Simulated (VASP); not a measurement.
# Hf31GaO63 (a cell with a defect) in VASP: single point with PBE

Aim: the single point of Hf31GaO63 (a cell with a defect) with PBE.

All numbers are computed with VASP 6.6.1; they aren't measurements. Logs are shortened: lines on timing, memory, paths and dates and some standing lists are left out, and cuts for length are marked.

## 1. The cell of the first run

The cell holds a defect, 95 atoms: a = 10.323 Å, b = 10.425 Å, c = 10.705 Å, α = 90.00°, β = 99.66°, γ = 90.00°.

## 2. Single point, PBE

INCAR reads:

```
PREC = Accurate
ENCUT = 520
EDIFF = 1E-6
ISMEAR = -1
SIGMA = 0.01
LREAL = Auto
LASPH = T
NELM = 120
ALGO = Normal
ISIF = 2
LWAVE = F
LCHARG = F
GGA = PE
NBANDS = 404
NELECT = 700.0
GGA_COMPAT = F
```

KPOINTS reads:

```
Automatic mesh
0
Gamma
  1 1 1
```

POSCAR reads:

```
Hf31GaO63
1.0
   10.3232443400      0.0000000000     -0.0100672100
    0.0000000000     10.4249879500      0.0000000000
   -1.7858212400      0.0000000000     10.5551946600
Hf O Ga
31 63 1
Direct
    0.1371533848      0.2302157952      0.3544757512
    0.3627626959      0.4787280109      0.3959200671
    0.3615548912      0.2698608100      0.1470144603
    0.1358535063      0.0207563143      0.1053034106
    0.1365684640      0.2268397428      0.8534710533
    0.3594676022      0.4773145832      0.8962756053
    0.3642164284      0.2753125159      0.6453222942
    0.1411148035      0.0253914298      0.6041863310
    0.1368507690      0.7292678943      0.3537228007
    0.3624815474      0.9790348251      0.3960937738
    0.3620187814      0.7708365452      0.1467074104
    0.1397092324      0.5211745981      0.1063021580
    0.1372099384      0.7274516341      0.8532463359
    0.3548907727      0.9794184105      0.8969336311
    0.3652268973      0.7687236888      0.6432365553
    0.1385681229      0.5214186084      0.6037274919
    0.6371306239      0.2301400820      0.3565615125
    0.8599922860      0.4796768153      0.3988751419
    0.8594513017      0.2685742627      0.1493087190
    0.6361797138      0.0193799694      0.1066174442
    0.6316561857      0.2230359382      0.8590995532
    0.8686428847      0.4704577395      0.9067535420
    0.8603241674      0.2791441627      0.6461785439
    0.6390405023      0.0228878514      0.6044895310
    0.6375856421      0.7278074738      0.3575251344
    0.8624910317      0.9815749899      0.3929304510
    0.8610310328      0.7707119067      0.1448287472
    0.6349292296      0.5205999560      0.1038102938
    0.6237009923      0.7339706215      0.8575248253
    0.8612140927      0.9776808786      0.8962809148
    0.8678518323      0.7797850357      0.6373728520
    0.2248482989      0.3729414235      0.4883872394
    0.2745050042      0.1214152535      0.2622051969
    0.2739042102      0.1268533552      0.0119628476
    0.2239500980      0.3786332452      0.2383567140
    0.0312453621      0.1620081644      0.1758466820
    0.4658067245      0.4133381206      0.0766730989
    0.4650674534      0.3346741052      0.3260640683
    0.0350871838      0.0868297892      0.4246456717
    0.2233579578      0.3701580958      0.9884938558
    0.2747805913      0.1209976340      0.7621715041
    0.2771670773      0.1302114017      0.5125762890
    0.2238888100      0.3785666330      0.7390747453
    0.0321084279      0.1655512161      0.6730247263
    0.4659695519      0.4162583846      0.5758958189
    0.4667102127      0.3364569778      0.8269004584
    0.0332356054      0.0823573333      0.9234962411
    0.2271640989      0.8710057802      0.4885725163
    0.2743535877      0.6216034299      0.2616519649
    0.2729490092      0.6277691594      0.0116125371
    0.2244811739      0.8783767904      0.2379244442
    0.0313656073      0.6618077871      0.1741848596
    0.4644193117      0.9126928075      0.0746096219
    0.4669642113      0.8363209807      0.3262198317
    0.0322489073      0.5890156479      0.4265370932
    0.2218649937      0.8701565402      0.9873668958
    0.2761590184      0.6215936094      0.7607770741
    0.2771453449      0.6291695312      0.5120664024
    0.2254326945      0.8769928000      0.7359642053
    0.0301499256      0.6610747065      0.6760453937
    0.4688499892      0.9131682720      0.5777612933
    0.4612559345      0.8348294044      0.8273032086
    0.0305688926      0.5847020973      0.9236169605
    0.7236202203      0.3706045861      0.4886686915
    0.7743775354      0.1226744820      0.2631607007
    0.7731314672      0.1252194057      0.0141270133
    0.7225910631      0.3792861337      0.2390028206
    0.5324405870      0.1630678728      0.1752128148
    0.9688832256      0.4086085380      0.0781371896
    0.9650974508      0.3372483480      0.3263191138
    0.5339810273      0.0860087986      0.4270548015
    0.7238988495      0.3672235597      0.9892517113
    0.7719429150      0.1255847740      0.7641440976
    0.7766066464      0.1298583662      0.5140694844
    0.7410521818      0.4281739483      0.7332163934
    0.5353341706      0.1671505179      0.6755185585
    0.9696877288      0.4123650066      0.5744276374
    0.9631753571      0.3283578568      0.8289760264
    0.5302666642      0.0837021219      0.9249551888
    0.7269590313      0.8747228064      0.4863035300
    0.7754320259      0.6222193714      0.2609897292
    0.7746101820      0.6277140733     -0.0030506620
    0.7248822918      0.8790072540      0.2379619700
    0.5335897871      0.6636543706      0.1763266070
    0.9653909753      0.9119266409      0.0738170376
    0.9665248959      0.8378685977      0.3224688368
    0.5333212219      0.5858637336      0.4245896621
    0.7220748860      0.8720738587      0.9892262174
    0.5565691811      0.6629771252      0.6811840575
    0.7748651511      0.6287525461      0.5222563554
    0.7282374656      0.8728232428      0.7385016907
    0.9704100249      0.9147854048      0.5714318391
    0.9638154244      0.8320090319      0.8234531146
    0.5279465696      0.5883247185      0.9289781247
    0.6258293327      0.5167886850      0.5906078057
```

Potentials or basis: VASP PAW PBE potentials, release 64 (Hf_pv, O, Ga_d).

Launch:

```bash
> cat potpaw_PBE.64/Hf_pv/POTCAR potpaw_PBE.64/O/POTCAR potpaw_PBE.64/Ga_d/POTCAR > POTCAR
> mpirun -np 1 vasp_gam > vasp.out
```

OUTCAR:

```text
PREC = Accurate
   ENCUT = 520
   EDIFF = 1E-6
   ISMEAR = -1
   LREAL = Auto
   LASPH = T
   NELM = 120
   ISIF = 2
   GGA = PE
   NELECT = 700.0

 ion  position               nearest neighbor table
   1  0.137  0.230  0.354-  39 2.04  70 2.08  32 2.16  36 2.16  33 2.18  35 2.26  42 2.28  19 3.33
                             8 3.42   4 3.45   2 3.46  10 3.48   3 3.49   7 3.60
   2  0.363  0.479  0.396-  38 2.05  87 2.06  45 2.14  49 2.16  32 2.17  58 2.27  35 2.28  95 3.16
                             7 3.41   3 3.44   1 3.46   9 3.48  16 3.50  12 3.57
   3  0.362  0.270  0.147-  37 2.06  68 2.06  38 2.14  34 2.17  35 2.17  33 2.26  40 2.28  17 3.34
                             2 3.44   6 3.44  12 3.46   4 3.47   1 3.49   5 3.61
   4  0.136  0.021  0.105-  36 2.04  85 2.07  51 2.15  47 2.15  34 2.18  33 2.27  56 2.29  30 3.33
                             1 3.45   5 3.45  14 3.46   3 3.47  11 3.48  10 3.59
   5  0.137  0.227  0.853-  78 2.06  47 2.06  44 2.15  41 2.16  40 2.17  34 2.27  43 2.28  23 3.35
                             8 3.40  14 3.41   4 3.45   6 3.46   7 3.54   3 3.61  22 3.87
   6  0.359  0.477  0.896-  46 2.05  94 2.07  40 2.16  37 2.16  57 2.17  43 2.25  50 2.27  28 3.33
                             7 3.42   3 3.44  13 3.45   5 3.46  12 3.48  16 3.58
   7  0.364  0.275  0.645-  45 2.02  76 2.07  46 2.15  42 2.16  43 2.18  32 2.26  41 2.32  21 3.32
                             2 3.41   6 3.42  16 3.44   8 3.46   5 3.54   1 3.60
   8  0.141  0.025  0.604-  44 2.05  92 2.09  42 2.14  39 2.14  59 2.17  41 2.23  48 2.30  26 3.38
                             5 3.40   1 3.42   7 3.46  10 3.48  15 3.52  14 3.55  31 3.87
   9  0.137  0.729  0.354-  55 2.05  86 2.07  52 2.16  48 2.16  49 2.17  51 2.27  58 2.29  27 3.34
[... 95 lines left out ...]
  82  0.775  0.628  0.997-  22 2.21  27 2.25  29 2.26  28 2.28
  83  0.725  0.879  0.238-  20 2.13  27 2.17  26 2.26  25 2.31
  84  0.534  0.664  0.176-  28 2.05  11 2.07  25 2.16
  85  0.965  0.912  0.074-  27 2.04   4 2.07  30 2.13
  86  0.967  0.838  0.322-  26 2.06   9 2.07  27 2.14
  87  0.533  0.586  0.425-  95 2.00  25 2.03   2 2.06
  88  0.722  0.872  0.989-  29 2.15  30 2.18  20 2.26  27 2.27
  89  0.557  0.663  0.681-  95 2.00  29 2.04  15 2.24
  90  0.775  0.629  0.522-  31 2.13  95 2.15  18 2.31  25 2.31
  91  0.728  0.873  0.739-  31 2.17  24 2.22  30 2.27  29 2.31
  92  0.970  0.915  0.571-  31 1.96   8 2.09  26 2.16
  93  0.964  0.832  0.823-  13 2.07  30 2.08  31 2.14
  94  0.528  0.588  0.929-  29 2.03   6 2.07  28 2.13
  95  0.626  0.517  0.591-  45 1.94  75 2.00  89 2.00  87 2.00  90 2.15  64 2.21   2 3.16  25 3.34

  LATTYP: Found a simple monoclinic cell.
 ALAT       =    10.3232492488
 B/A-ratio  =     1.0098552983
 C/A-ratio  =     1.0369990137
 COS(beta)  =    -0.1677795756

  Lattice vectors:

 A1 = (  10.3232443400,   0.0000000000,  -0.0100672100)
 A2 = (   0.0000000000,  10.4249879500,   0.0000000000)
 A3 = (  -1.7858212400,   0.0000000000,  10.5551946600)

Analysis of symmetry for initial positions (statically):
=====================================================================
 Subroutine PRICEL returns:
 Original cell was already a primitive cell.

 Routine SETGRP: Setting up the symmetry group for a
 simple monoclinic supercell.

 Subroutine GETGRP returns: Found  1 space group operations
 (whereof  1 operations were pure point group operations)
 out of a pool of  4 trial point group operations.

The static configuration has the point symmetry C_1 .

Analysis of symmetry for dynamics (positions and initial velocities):
=====================================================================
 Subroutine PRICEL returns:
[... 252 lines left out ...]
   dimension x,y,z NGX =    80 NGY =   80 NGZ =   80
   dimension x,y,z NGXF=   160 NGYF=  160 NGZF=  160
   ions per type =              31  63   1
   NGX,Y,Z   is equivalent  to a cutoff of  12.88, 12.76, 12.42 a.u.
   NGXF,Y,Z  is equivalent  to a cutoff of  25.77, 25.51, 24.85 a.u.
 SYSTEM =  unknown system
   PREC   = accura    normal or accurate (medium, high low for compatibility)
   ISTART =      0    job   : 0-new  1-cont  2-samecut
   ICHARG =      2    charge: 1-file 2-atom 10-const
   ISPIN  =      1    spin polarized calculation?
   LNONCOLLINEAR =      F non collinear calculations
   LSORBIT =      F    spin-orbit coupling
   LASPH  =      T    aspherical Exc in radial PAW
   ENCUT  =  520.0 eV  38.22 Ry    6.18 a.u.  19.19 19.38 19.90*2*pi/ulx,y,z
   NELM   =    120;   NELMIN=  2; NELMDL= -5     # of ELM steps
   EDIFF  = 0.1E-05   stopping-criterion for ELM
   LREAL  =      T    real-space projection
   EDIFFG = 0.1E-04   stopping-criterion for IOM
   NSW    =      0    number of steps for IOM
   IBRION =     -1    ionic relax: 0-MD 1-quasi-New 2-CG
   NFREE  =      0    steps in history (QN), initial steepest desc. (CG)
   ISIF   =      2    stress and relaxation
   ISYM   =      2    0-nonsym 1-usesym 2-fastsym
   POTIM  = 0.5000    time-step for ionic-motion
   TEBEG  =    0.0;   TEEND  =   0.0 temperature during run
   PSTRESS=    0.0 pullay stress
   NELECT =     700.0000    total number of electrons
   NUPDOWN=      -1.0000    fix difference up-down
   EMIN   =  10.00;   EMAX   =-10.00  energy-range for DOS
   EFERMI =   0.00;   METHOD = LEGACY
   ISMEAR =    -1;   SIGMA  =   0.01  broadening in eV -4-tet -1-fermi 0-gaus
   EFERMI_NEDOS =   21; number of points for ismear=-14 and -15
   IALGO  =     38    algorithm
   IMIX   =      4    mixing-type and parameters
     AMIX     =   0.40;   BMIX     =  1.00
     AMIX_MAG =   1.60;   BMIX_MAG =  1.00
  volume/ion in A,a.u.               =      11.96        80.68
  Fermi-wavevector in a.u.,A,eV,Ry     =   1.393195  2.632758 26.408822  1.940994
  Thomas-Fermi vector in A             =   2.516865
   LORBIT       =      0    0 simple, 1 ext, 2 COOP (PROOUT), +10 PAW based schemes
   GGA     = PE    functional components
   LHFCALC =     F    Hartree Fock is set to
   AEXX    =    0.0000 exact exchange contribution
   IVDW    =     0    specifies the selected vdW correction
   LEPSILON=     F    determine dielectric tensor
   LRPA    =     F    only Hartree local field effects (RPA)
 non-spin polarized calculation
  energy-cutoff  :      520.00
  volume of cell :     1135.76
 maximum number of plane-waves:     15281
 NGX is ok and might be reduce to    80
   NGX = 39   NGY = 39   NGZ = 39

 number of electron     700.0000014 magnetization

 Free energy of the ion-electron system (eV)
  ---------------------------------------------------
  ext. energy  EPLUGINS =         0.00000000
  ---------------------------------------------------
  free energy    TOTEN  =      -958.82938544 eV

  energy without entropy =     -958.82938544  energy(sigma->0) =     -958.82938544

 E-fermi :   3.1133     XC(G=0): -11.2119

 val. band max:        2.8598772327   @ k =   0.0000   0.0000   0.0000
 cond. band min:       6.3132255510   @ k =   0.0000   0.0000   0.0000
 fundamental gap:      3.4533483183
 Fermi energy:         3.1133359277

 k-point     1 :       0.0000    0.0000    0.0000
  band No.  band energies     occupation
      1     -26.9204      2.00000
      2     -26.8330      2.00000
      3     -26.8012      2.00000
      4     -26.7937      2.00000
      5     -26.7815      2.00000
      6     -26.7705      2.00000
[... 354 lines left out ...]
    361       7.5155      0.00000
    362       7.6413      0.00000
 [bands above 362 left out]

------------------------ aborting loop because EDIFF is reached ----------------------------------------

  FORCE on cell =-STRESS in cart. coord.  units (eV):
  Direction    XX          YY          ZZ          XY          YZ          ZX
  --------------------------------------------------------------------------------------
  -------------------------------------------------------------------------------------
  Total      -30.3694088    -32.5853984    -30.6879224      1.8941455     -5.7600844     -2.9936377
  in kB      -42.8410953    -45.9671168    -43.2904116      2.6720068     -8.1255557     -4.2230232
  external PRESSURE =     -44.0328746 kB  Pullay stress =       0.0000000 kB

 VOLUME and BASIS-vectors are now :
 -----------------------------------------------------------------------------
  energy-cutoff  :      520.00
  volume of cell :     1135.76
      direct lattice vectors                 reciprocal lattice vectors
    10.323244340  0.000000000 -0.010067210     0.096884757  0.000000000  0.016391821
     0.000000000 10.424987950  0.000000000     0.000000000  0.095923372  0.000000000
    -1.785821240  0.000000000 10.555194660     0.000092406  0.000000000  0.094755715

 POSITION                                       TOTAL-FORCE (eV/Angst)
 -----------------------------------------------------------------------------------
      0.78284      2.40000      3.74018        -0.060361     -0.026468     -0.059524
      3.03785      4.99073      4.17536         0.063325     -0.021310      0.069340
      3.46988      2.81330      1.54813         0.062421      0.017778      0.068740
      1.21440      0.21638      1.11013        -0.055576      0.016374     -0.054443
     -0.11432      2.36480      9.00718        -0.060755     -0.022371     -0.064497
      2.11028      4.97600      9.45674         0.060686     -0.016623      0.062516
[... 87 lines left out ...]
      3.79113      6.13328      9.80023         0.015178     -0.004374      0.037374
      5.40587      5.38752      6.22768         0.003596     -0.012049     -0.027792
 -----------------------------------------------------------------------------------
    total drift:                                0.007074      0.002037     -0.000472

  FREE ENERGIE OF THE ION-ELECTRON SYSTEM (eV)
  ---------------------------------------------------
  free  energy   TOTEN  =      -958.8293854376 eV

  energy  without entropy=     -958.8293854376  energy(sigma->0) =     -958.82938544
```

Wall time 21 min (1 thread of Intel Xeon 8259CL, shared host); peak memory 1.1 GiB.

Results:

```
Free energy   : -958.8294 eV
Largest force : 0.216 eV/Å
```

Forces on the atoms (eV/Å):
```
Hf  -0.060 -0.026 -0.060
Hf   0.063 -0.021  0.069
Hf   0.062  0.018  0.069
Hf  -0.056  0.016 -0.054
Hf  -0.061 -0.022 -0.064
Hf   0.061 -0.017  0.063
Hf   0.061  0.026  0.046
Hf  -0.056  0.025 -0.067
Hf  -0.057 -0.015 -0.059
Hf   0.057 -0.019  0.052
Hf   0.061  0.024  0.066
Hf  -0.045  0.017 -0.033
Hf  -0.057 -0.013 -0.054
Hf   0.056 -0.017  0.064
Hf   0.003  0.062  0.040
Hf  -0.065  0.005 -0.065
Hf  -0.057 -0.018 -0.055
Hf   0.073 -0.049  0.058
Hf   0.060  0.007  0.073
Hf  -0.051  0.015 -0.056
Hf  -0.092 -0.063 -0.017
Hf   0.077 -0.111  0.106
Hf   0.112  0.025  0.013
Hf  -0.068  0.039 -0.090
Hf  -0.085 -0.010 -0.073
Hf   0.057 -0.023  0.058
Hf   0.078  0.053  0.083
Hf  -0.107 -0.001 -0.039
Hf  -0.137  0.028 -0.006
Hf   0.066 -0.021  0.083
Hf   0.079  0.062 -0.009
O    0.050  0.002 -0.004
O   -0.043 -0.003  0.008
O   -0.040 -0.004  0.001
O    0.042  0.006 -0.016
O    0.014  0.009  0.036
O   -0.010  0.007 -0.037
O   -0.014 -0.007 -0.040
O    0.015  0.001  0.034
O    0.050  0.001 -0.017
O   -0.066 -0.017  0.019
O   -0.056 -0.001  0.019
O    0.049  0.008 -0.003
O    0.026  0.002  0.048
O   -0.178 -0.107 -0.058
O   -0.015 -0.011 -0.032
O    0.006 -0.004  0.039
O    0.050 -0.003 -0.020
O   -0.047 -0.006  0.004
O   -0.048 -0.002  0.010
O    0.041  0.000 -0.015
O    0.016  0.007  0.031
O   -0.020  0.002 -0.037
O   -0.013 -0.005 -0.032
O    0.021 -0.005  0.037
O    0.052  0.000 -0.025
O   -0.051 -0.004  0.008
O   -0.038  0.005  0.024
O    0.045  0.006  0.003
O    0.030  0.018  0.038
O   -0.017 -0.004 -0.032
O    0.015 -0.019 -0.041
O    0.009 -0.015  0.034
O    0.105 -0.077 -0.062
O   -0.032  0.000  0.011
O   -0.052  0.004  0.013
O    0.043  0.001 -0.020
O    0.008  0.003  0.032
O   -0.031  0.033 -0.068
O   -0.014 -0.008 -0.038
O    0.017 -0.005  0.043
O    0.062  0.003 -0.015
O   -0.051 -0.015  0.014
O   -0.057  0.000  0.011
O    0.117 -0.056  0.108
O    0.014  0.004  0.044
O   -0.030  0.013 -0.033
O   -0.016  0.011 -0.035
O    0.013  0.006  0.032
O    0.060 -0.009 -0.003
O   -0.038  0.002  0.010
O   -0.024 -0.012 -0.011
O    0.047  0.018 -0.023
O    0.015  0.002  0.032
O   -0.023  0.006 -0.043
O   -0.017 -0.014 -0.039
O   -0.040  0.052 -0.113
O    0.036 -0.007 -0.013
O   -0.070  0.124  0.142
O    0.067  0.079 -0.045
O    0.047  0.015 -0.003
O   -0.015  0.013 -0.025
O   -0.005 -0.001 -0.036
O    0.015 -0.004  0.037
Ga   0.004 -0.012 -0.028
```

Levels at points of the mesh, in eV from the Fermi level:
| k point | band 348 | band 349 | band 350 | band 351 | band 352 | band 353 |
| --- | --- | --- | --- | --- | --- | --- |
| (0.00, 0.00, 0.00) | -0.50 | -0.33 | -0.25 | 3.20 | 3.74 | 3.99 |

Caveat: the k points lie up to 0.62 Å⁻¹ apart; the cell carries a net charge on a neutralising background, which shifts energy and pressure; the cell is charged against a uniform background, so pressure and absolute levels hang on convention; spin-orbit coupling is left out, which moves the levels of the heavy elements.
